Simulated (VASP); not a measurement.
Write the native input for VASP 6.6.1 that does the following.

```
Task                   : single point
Functional             : PBE
Potentials or basis    : VASP PAW PBE potentials, release 64 (Si)
Cutoff                 : 520 eV
k mesh                 : 14 × 14 × 14
Occupations            : fermi-dirac, width 0.15 eV
Spin                   : no spin polarisation
Dipole correction      : no
Further INCAR settings : ALGO = Normal; EDIFF = 1e-06; NBANDS = 8
```

The structure of Si lies in POSCAR:

```
Si
1.0
    2.6510627288     -0.0080669320     -0.0000001370
   -1.3445312346      2.2848270014     -0.0000001370
   -0.6532656274     -1.1383798262      2.3033744938
Si
1
Direct
    0.0000000000      0.0000000000      0.0000000000
```

One way to write it, as run:

INCAR

```
SYSTEM = Si
  PREC = Accurate
  ENCUT = 520
  EDIFF = 1E-6
  ISMEAR = -1
  SIGMA = 0.15
  LREAL = .FALSE.
  LASPH = .TRUE.
  NELM = 100
  ALGO = Normal
  ISIF = 2
  LWAVE = .FALSE.
  LCHARG = .TRUE.
  GGA = PE
  LELF = .TRUE.
  LVHAR = .TRUE.
  NBANDS = 8
```

KPOINTS

```
Automatic mesh
0
G
  14 14 14
  0 0 0
```

Potentials or basis: VASP PAW PBE potentials, release 64 (Si).

Run with:

```sh
$ cat potpaw_PBE.64/Si/POTCAR > POTCAR
$ mpirun -np 1 vasp_std > vasp.out
```

It gave:

```yaml
Pressure: 4.0 GPa
Band_gap_on_the_k_mesh: zero (band 2 reaches 20.45 eV, above the bottom of band 3 at 7.32 eV)
```

Run time: 13 s on 1 thread of Intel(R) Xeon(R) Platinum 8259CL CPU @ 2.50GHz (Skylake/Cascade Lake) (shared host), peak memory 0.13 GiB.
